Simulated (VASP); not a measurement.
# LiNbO3 (P1) in VASP: single point with PBE

Aim: the single point of LiNbO3 with PBE.

Program: VASP 6.6.1. These are calculated values, not measurements. Logs are shortened: lines on timing, memory, paths and dates and some standing lists are left out, and cuts for length are marked.

### 1 The cell of the first run

The typed cell holds 10 atoms: a = 5.550 Å, b = 5.550 Å, c = 5.550 Å, α = 55.75°, β = 55.75°, γ = 55.75°.

### 2 Single point, PBE (atom 1 (Li) moved +0.600 Å towards its neighbour atom 8 (O) at 2.084 Å)

The input, INCAR:

```
  PREC = Accurate
  ENCUT = 520
  EDIFF = 1E-6
  ISMEAR = 0
  SIGMA = 0.05
  LREAL = F
  LASPH = T
  NELM = 60
  ALGO = Normal
  ISIF = 2
  LWAVE = F
  LCHARG = T
  GGA = PE
  LELF = T
  LVHAR = T
  NBANDS = 45
```

The input, KPOINTS:

```
Automatic mesh
0
Gamma
  6 6 6
```

The input, POSCAR:

```
LiNbO3
1.0
    2.5948427099      1.4981331371      4.6721811297
   -2.5948427099      1.4981331371      4.6721811297
    0.0000000000     -2.9962662741      4.6721811297
Li Nb O
2 2 6
Direct
    0.2641897786      0.1596352110      0.3763528762
    0.7816289705      0.7816289705      0.7816289705
    0.0004207091      0.0004207091      0.0004207091
    0.5004207091      0.5004207091      0.5004207091
    0.1105883052      0.3579662670      0.7210657481
    0.7210657481      0.1105883052      0.3579662670
    0.3579662670      0.7210657481      0.1105883052
    0.2210657481      0.8579662670      0.6105883052
    0.8579662670      0.6105883052      0.2210657481
    0.6105883052      0.2210657481      0.8579662670
```

Potentials or basis: VASP PAW PBE potentials, release 64 (Li_sv, Nb_sv, O).

Started as:

```console
$ cat potpaw_PBE.64/Li_sv/POTCAR potpaw_PBE.64/Nb_sv/POTCAR potpaw_PBE.64/O/POTCAR > POTCAR
$ mpirun -np 1 vasp_std > vasp.out
```

OUTCAR:

```text
PREC = Accurate
   ENCUT = 520
   EDIFF = 1E-6
   ISMEAR = 0
   LREAL = F
   LASPH = T
   NELM = 60
   ISIF = 2
   GGA = PE

 ion  position               nearest neighbor table
   1  0.264  0.160  0.376-   8 1.48   5 2.25   3 2.69
   2  0.782  0.782  0.782-   6 2.08   5 2.08   7 2.08   9 2.27  10 2.27   8 2.27
   3  0.000  0.000  0.000-   6 1.88   7 1.88   5 1.88   8 2.16  10 2.16   9 2.16   1 2.69
   4  0.500  0.500  0.500-  10 1.88   8 1.88   9 1.88   7 2.16   6 2.16   5 2.16
   5  0.111  0.358  0.721-   3 1.88   2 2.08   4 2.16   1 2.25
   6  0.721  0.111  0.358-   3 1.88   2 2.08   4 2.16
   7  0.358  0.721  0.111-   3 1.88   2 2.08   4 2.16
   8  0.221  0.858  0.611-   1 1.48   4 1.88   3 2.16   2 2.27
   9  0.858  0.611  0.221-   4 1.88   3 2.16   2 2.27
  10  0.611  0.221  0.858-   4 1.88   3 2.16   2 2.27

  LATTYP: Found a trigonal (rhomboedric) cell.
 ALAT       =     5.5503953097
 COS(alpha) =     0.5628764146

  Lattice vectors:

 A1 = (   2.5948427099,   1.4981331371,   4.6721811297)
 A2 = (  -2.5948427099,   1.4981331371,   4.6721811297)
 A3 = (   0.0000000000,  -2.9962662741,   4.6721811297)

Analysis of symmetry for initial positions (statically):
=====================================================================
 Subroutine PRICEL returns:
 Original cell was already a primitive cell.

 Routine SETGRP: Setting up the symmetry group for a
 trigonal (rhombohedral) supercell.

 Subroutine GETGRP returns: Found  1 space group operations
 (whereof  1 operations were pure point group operations)
 out of a pool of 12 trial point group operations.

The static configuration has the point symmetry C_1 .

Analysis of symmetry for dynamics (positions and initial velocities):
=====================================================================
 Subroutine PRICEL returns:
 Original cell was already a primitive cell.

 Routine SETGRP: Setting up the symmetry group for a
 trigonal (rhombohedral) supercell.

 Subroutine GETGRP returns: Found  1 space group operations
 (whereof  1 operations were pure point group operations)
 out of a pool of 12 trial point group operations.

The dynamic configuration has the point symmetry C_1 .

 Subroutine INISYM returns: Found  1 space group operations
 (whereof  1 operations are pure point group operations),
 and found     1 'primitive' translations

----------------------------------------------------------------------------------------

                                     Primitive cell

  volume of cell :     108.9764

  direct lattice vectors                    reciprocal lattice vectors
     2.594842710  1.498133137  4.672181130     0.192689907  0.111249570  0.071344266
    -2.594842710  1.498133137  4.672181130    -0.192689907  0.111249570  0.071344266
     0.000000000 -2.996266274  4.672181130     0.000000000 -0.222499139  0.071344266

  length of vectors
     5.550395310  5.550395310  5.550395310     0.233657594  0.233657594  0.233657594

  position of ions in fractional coordinates (direct lattice)
     0.264189779  0.159635211  0.376352876
     0.781628971  0.781628971  0.781628971
     0.000420709  0.000420709  0.000420709
     0.500420709  0.500420709  0.500420709
     0.110588305  0.357966267  0.721065748
     0.721065748  0.110588305  0.357966267
     0.357966267  0.721065748  0.110588305
     0.221065748  0.857966267  0.610588305
     0.857966267  0.610588305  0.221065748
     0.610588305  0.221065748  0.857966267

  ion indices of the primitive-cell ions
   primitive index   ion index
                 1           1
                 2           2
                 3           3
                 4           4
                 5           5
                 6           6
                 7           7
                 8           8
                 9           9
                10          10

----------------------------------------------------------------------------------------

 KPOINTS: Automatic mesh

Automatic generation of k-mesh.
 Grid dimensions read from file:
 generate k-points for:    6    6    6

 Generating k-lattice:

  Cartesian coordinates                     Fractional coordinates (reciprocal lattice)
     0.032114984  0.018541595  0.011890711     0.166666667 -0.000000000 -0.000000000
    -0.032114984  0.018541595  0.011890711    -0.000000000  0.166666667 -0.000000000
     0.000000000 -0.037083190  0.011890711    -0.000000000 -0.000000000  0.166666667

  Length of vectors
     0.038942932  0.038942932  0.038942932

  Shift w.r.t. Gamma in fractional coordinates (k-lattice)
     0.000000000  0.000000000  0.000000000

 Subroutine IBZKPT returns following result:
 ===========================================

 Found    112 irreducible k-points:

 Following reciprocal coordinates:
            Coordinates               Weight
  0.000000  0.000000  0.000000      1.000000
  0.166667 -0.000000 -0.000000      2.000000
 -0.000000  0.166667 -0.000000      2.000000
  0.000000  0.000000  0.166667      2.000000
  0.333333 -0.000000 -0.000000      2.000000
 -0.000000  0.333333 -0.000000      2.000000
[... 16 lines left out ...]
 -0.166667  0.500000  0.000000      2.000000
  0.166667  0.000000  0.500000      2.000000
 [... further k-points ...]
   k-points           NKPTS =    112   k-points in BZ     NKDIM =    112   number of bands    NBANDS=     45
   number of dos      NEDOS =    301   number of ions     NIONS =     10
   total plane-waves  NPLWV =  74088
   dimension x,y,z NGX =    42 NGY =   42 NGZ =   42
   dimension x,y,z NGXF=    84 NGYF=   84 NGZF=   84
   ions per type =               2   2   6
   NGX,Y,Z   is equivalent  to a cutoff of  12.58, 12.58, 12.58 a.u.
   NGXF,Y,Z  is equivalent  to a cutoff of  25.16, 25.16, 25.16 a.u.
 SYSTEM =  unknown system
   PREC   = accura    normal or accurate (medium, high low for compatibility)
   ISTART =      0    job   : 0-new  1-cont  2-samecut
   ICHARG =      2    charge: 1-file 2-atom 10-const
   ISPIN  =      1    spin polarized calculation?
   LNONCOLLINEAR =      F non collinear calculations
   LSORBIT =      F    spin-orbit coupling
   LASPH  =      T    aspherical Exc in radial PAW
   ENCUT  =  520.0 eV  38.22 Ry    6.18 a.u.  10.32 10.32 10.32*2*pi/ulx,y,z
   NELM   =     60;   NELMIN=  2; NELMDL= -5     # of ELM steps
   EDIFF  = 0.1E-05   stopping-criterion for ELM
   LREAL  =      F    real-space projection
   EDIFFG = 0.1E-04   stopping-criterion for IOM
   NSW    =      0    number of steps for IOM
   IBRION =     -1    ionic relax: 0-MD 1-quasi-New 2-CG
   NFREE  =      0    steps in history (QN), initial steepest desc. (CG)
   ISIF   =      2    stress and relaxation
   ISYM   =      2    0-nonsym 1-usesym 2-fastsym
   POTIM  = 0.5000    time-step for ionic-motion
   TEBEG  =    0.0;   TEEND  =   0.0 temperature during run
   PSTRESS=    0.0 pullay stress
   NELECT =      68.0000    total number of electrons
   NUPDOWN=      -1.0000    fix difference up-down
   EMIN   =  10.00;   EMAX   =-10.00  energy-range for DOS
   EFERMI =   0.00;   METHOD = LEGACY
   ISMEAR =     0;   SIGMA  =   0.05  broadening in eV -4-tet -1-fermi 0-gaus
   EFERMI_NEDOS =   21; number of points for ismear=-14 and -15
   IALGO  =     38    algorithm
   IMIX   =      4    mixing-type and parameters
     AMIX     =   0.40;   BMIX     =  1.00
     AMIX_MAG =   1.60;   BMIX_MAG =  1.00
  volume/ion in A,a.u.               =      10.90        73.54
  Fermi-wavevector in a.u.,A,eV,Ry     =   1.398944  2.643621 26.627206  1.957044
  Thomas-Fermi vector in A             =   2.522052
   LORBIT       =      0    0 simple, 1 ext, 2 COOP (PROOUT), +10 PAW based schemes
   GGA     = PE    functional components
   LHFCALC =     F    Hartree Fock is set to
   AEXX    =    0.0000 exact exchange contribution
   IVDW    =     0    specifies the selected vdW correction
   LEPSILON=     F    determine dielectric tensor
   LRPA    =     F    only Hartree local field effects (RPA)
 non-spin polarized calculation
 Gauss-broadening in eV      SIGMA  =   0.05
  energy-cutoff  :      520.00
  volume of cell :      108.98
 maximum number of plane-waves:      2964
 NGX is ok and might be reduce to    42
   NGX = 21   NGY = 21   NGZ = 21

 number of electron      67.9999998 magnetization

 Free energy of the ion-electron system (eV)
  ---------------------------------------------------
  ext. energy  EPLUGINS =         0.00000000
  ---------------------------------------------------
  free energy    TOTEN  =       -78.88248678 eV

  energy without entropy =      -78.88248678  energy(sigma->0) =      -78.88248678

 E-fermi :   3.6610     XC(G=0): -10.6402

 val. band max:        3.3548021277   @ k =   0.1667   0.1667   0.1667
 cond. band min:       6.8180031568   @ k =   0.5000  -0.0000  -0.3333
 fundamental gap:      3.4632010291
 Fermi energy:         3.6609720618

 k-point     1 :       0.0000    0.0000    0.0000
  band No.  band energies     occupation
      1     -50.9609      2.00000
      2     -50.8871      2.00000
      3     -39.3768      2.00000
      4     -39.2533      2.00000
      5     -27.2451      2.00000
      6     -27.2003      2.00000
[... 37 lines left out ...]
     44      12.9186      0.00000
     45      13.0304      0.00000

 k-point     2 :       0.1667   -0.0000   -0.0000
  band No.  band energies     occupation
      1     -50.9608      2.00000
      2     -50.8872      2.00000
      3     -39.3768      2.00000
      4     -39.2534      2.00000
      5     -27.2383      2.00000
      6     -27.1924      2.00000
[... 37 lines left out ...]
     44      12.8798      0.00000
     45      12.9808      0.00000

 k-point     3 :      -0.0000    0.1667   -0.0000
  band No.  band energies     occupation
      1     -50.9608      2.00000
      2     -50.8872      2.00000
      3     -39.3768      2.00000
      4     -39.2534      2.00000
      5     -27.2379      2.00000
      6     -27.1930      2.00000
[... 37 lines left out ...]
     44      12.8333      0.00000
     45      12.9861      0.00000

 k-point     4 :       0.0000    0.0000    0.1667
  band No.  band energies     occupation
      1     -50.9608      2.00000
      2     -50.8872      2.00000
      3     -39.3768      2.00000
      4     -39.2534      2.00000
      5     -27.2377      2.00000
      6     -27.1933      2.00000
[... 901 lines left out ...]
     44      12.6238      0.00000
     45      12.9643      0.00000

 k-point    23 :      -0.1667    0.5000    0.0000
  band No.  band energies     occupation
      1     -50.9603      2.00000
      2     -50.8876      2.00000
      3     -39.3769      2.00000
      4     -39.2534      2.00000
      5     -27.2226      2.00000
      6     -27.1713      2.00000
[... 37 lines left out ...]
     44      12.5925      0.00000
     45      12.9104      0.00000

 k-point    24 :       0.1667    0.0000    0.5000
  band No.  band energies     occupation
      1     -50.9603      2.00000
      2     -50.8876      2.00000
      3     -39.3769      2.00000
      4     -39.2534      2.00000
      5     -27.2243      2.00000
      6     -27.1727      2.00000
[... 37 lines left out ...]
     44      12.5310      0.00000
     45      12.8984      0.00000

 [... further k-points ...]
[... 5 lines left out ...]
  --------------------------------------------------------------------------------------
  -------------------------------------------------------------------------------------
  Total        1.5328779      5.8851629      0.4663105     -2.5086751      2.0142187     -2.1795443
  in kB       22.5364633     86.5240230      6.8557248    -36.8826940     29.6131658    -32.0437927
  external PRESSURE =      38.6387370 kB  Pullay stress =       0.0000000 kB

 VOLUME and BASIS-vectors are now :
 -----------------------------------------------------------------------------
  energy-cutoff  :      520.00
  volume of cell :      108.98
      direct lattice vectors                 reciprocal lattice vectors
     2.594842710  1.498133137  4.672181130     0.192689907  0.111249570  0.071344266
    -2.594842710  1.498133137  4.672181130    -0.192689907  0.111249570  0.071344266
     0.000000000 -2.996266274  4.672181130     0.000000000 -0.222499139  0.071344266

 POSITION                                       TOTAL-FORCE (eV/Angst)
 -----------------------------------------------------------------------------------
      0.27130     -0.49271      3.73858        -2.789597      5.383393      2.069768
      0.00000      0.00000     10.95574        -0.021906     -0.080111     -0.045006
      0.00000      0.00000      0.00590         0.201200     -1.011104      0.395993
      0.00000      0.00000      7.01417         1.009528      0.007442     -0.630032
     -0.64191     -1.45855      5.55812         0.113423     -0.034378     -0.177257
      1.58409      0.17337      5.55812         0.060201     -0.106730      0.082226
     -0.94219      1.28518      5.55812        -0.332390      0.162352      0.272761
     -1.65266     -0.21295      7.89421         1.911544     -4.163018     -1.616642
      0.64191      1.53772      7.89421        -0.209453     -0.328299     -0.193837
      1.01075     -1.32477      7.89421         0.057450      0.170453     -0.157974
 -----------------------------------------------------------------------------------
    total drift:                               -0.000446     -0.000417     -0.000789

  FREE ENERGIE OF THE ION-ELECTRON SYSTEM (eV)
  ---------------------------------------------------
  free  energy   TOTEN  =       -78.8824867773 eV

  energy  without entropy=      -78.8824867773  energy(sigma->0) =      -78.88248678
```

Run time: 13 min. Hardware: 1 thread of Intel Xeon Platinum 8488C (Sapphire Rapids), shared host; peak memory 0.55 GiB.

What came out:

| Property | Result |
| --- | --- |
| Free energy | -78.8825 eV |
| Largest force | 6.407 eV/Å |
| Band gap on the k mesh | 3.46 eV (least direct gap 3.50 eV) |

Forces in eV/Å, atoms in the order of the input:
```
Li  -2.790  5.383  2.070
Li  -0.022 -0.080 -0.045
Nb   0.201 -1.011  0.396
Nb   1.010  0.007 -0.630
O    0.113 -0.034 -0.177
O    0.060 -0.107  0.082
O   -0.332  0.162  0.273
O    1.912 -4.163 -1.617
O   -0.209 -0.328 -0.194
O    0.057  0.170 -0.158
```

Caveat: the cell differs from its parent crystal (atom 1 (Li) moved +0.600 Å towards its neighbour atom 8 (O) at 2.084 Å); the cutoff is under 1.25 times the usual one of these potentials, so pressure, stress and relaxed cells hold a basis-set (Pulay) error; forces of over 1 eV/Å act on the atoms, so gaps and moduli don't describe the material at rest.
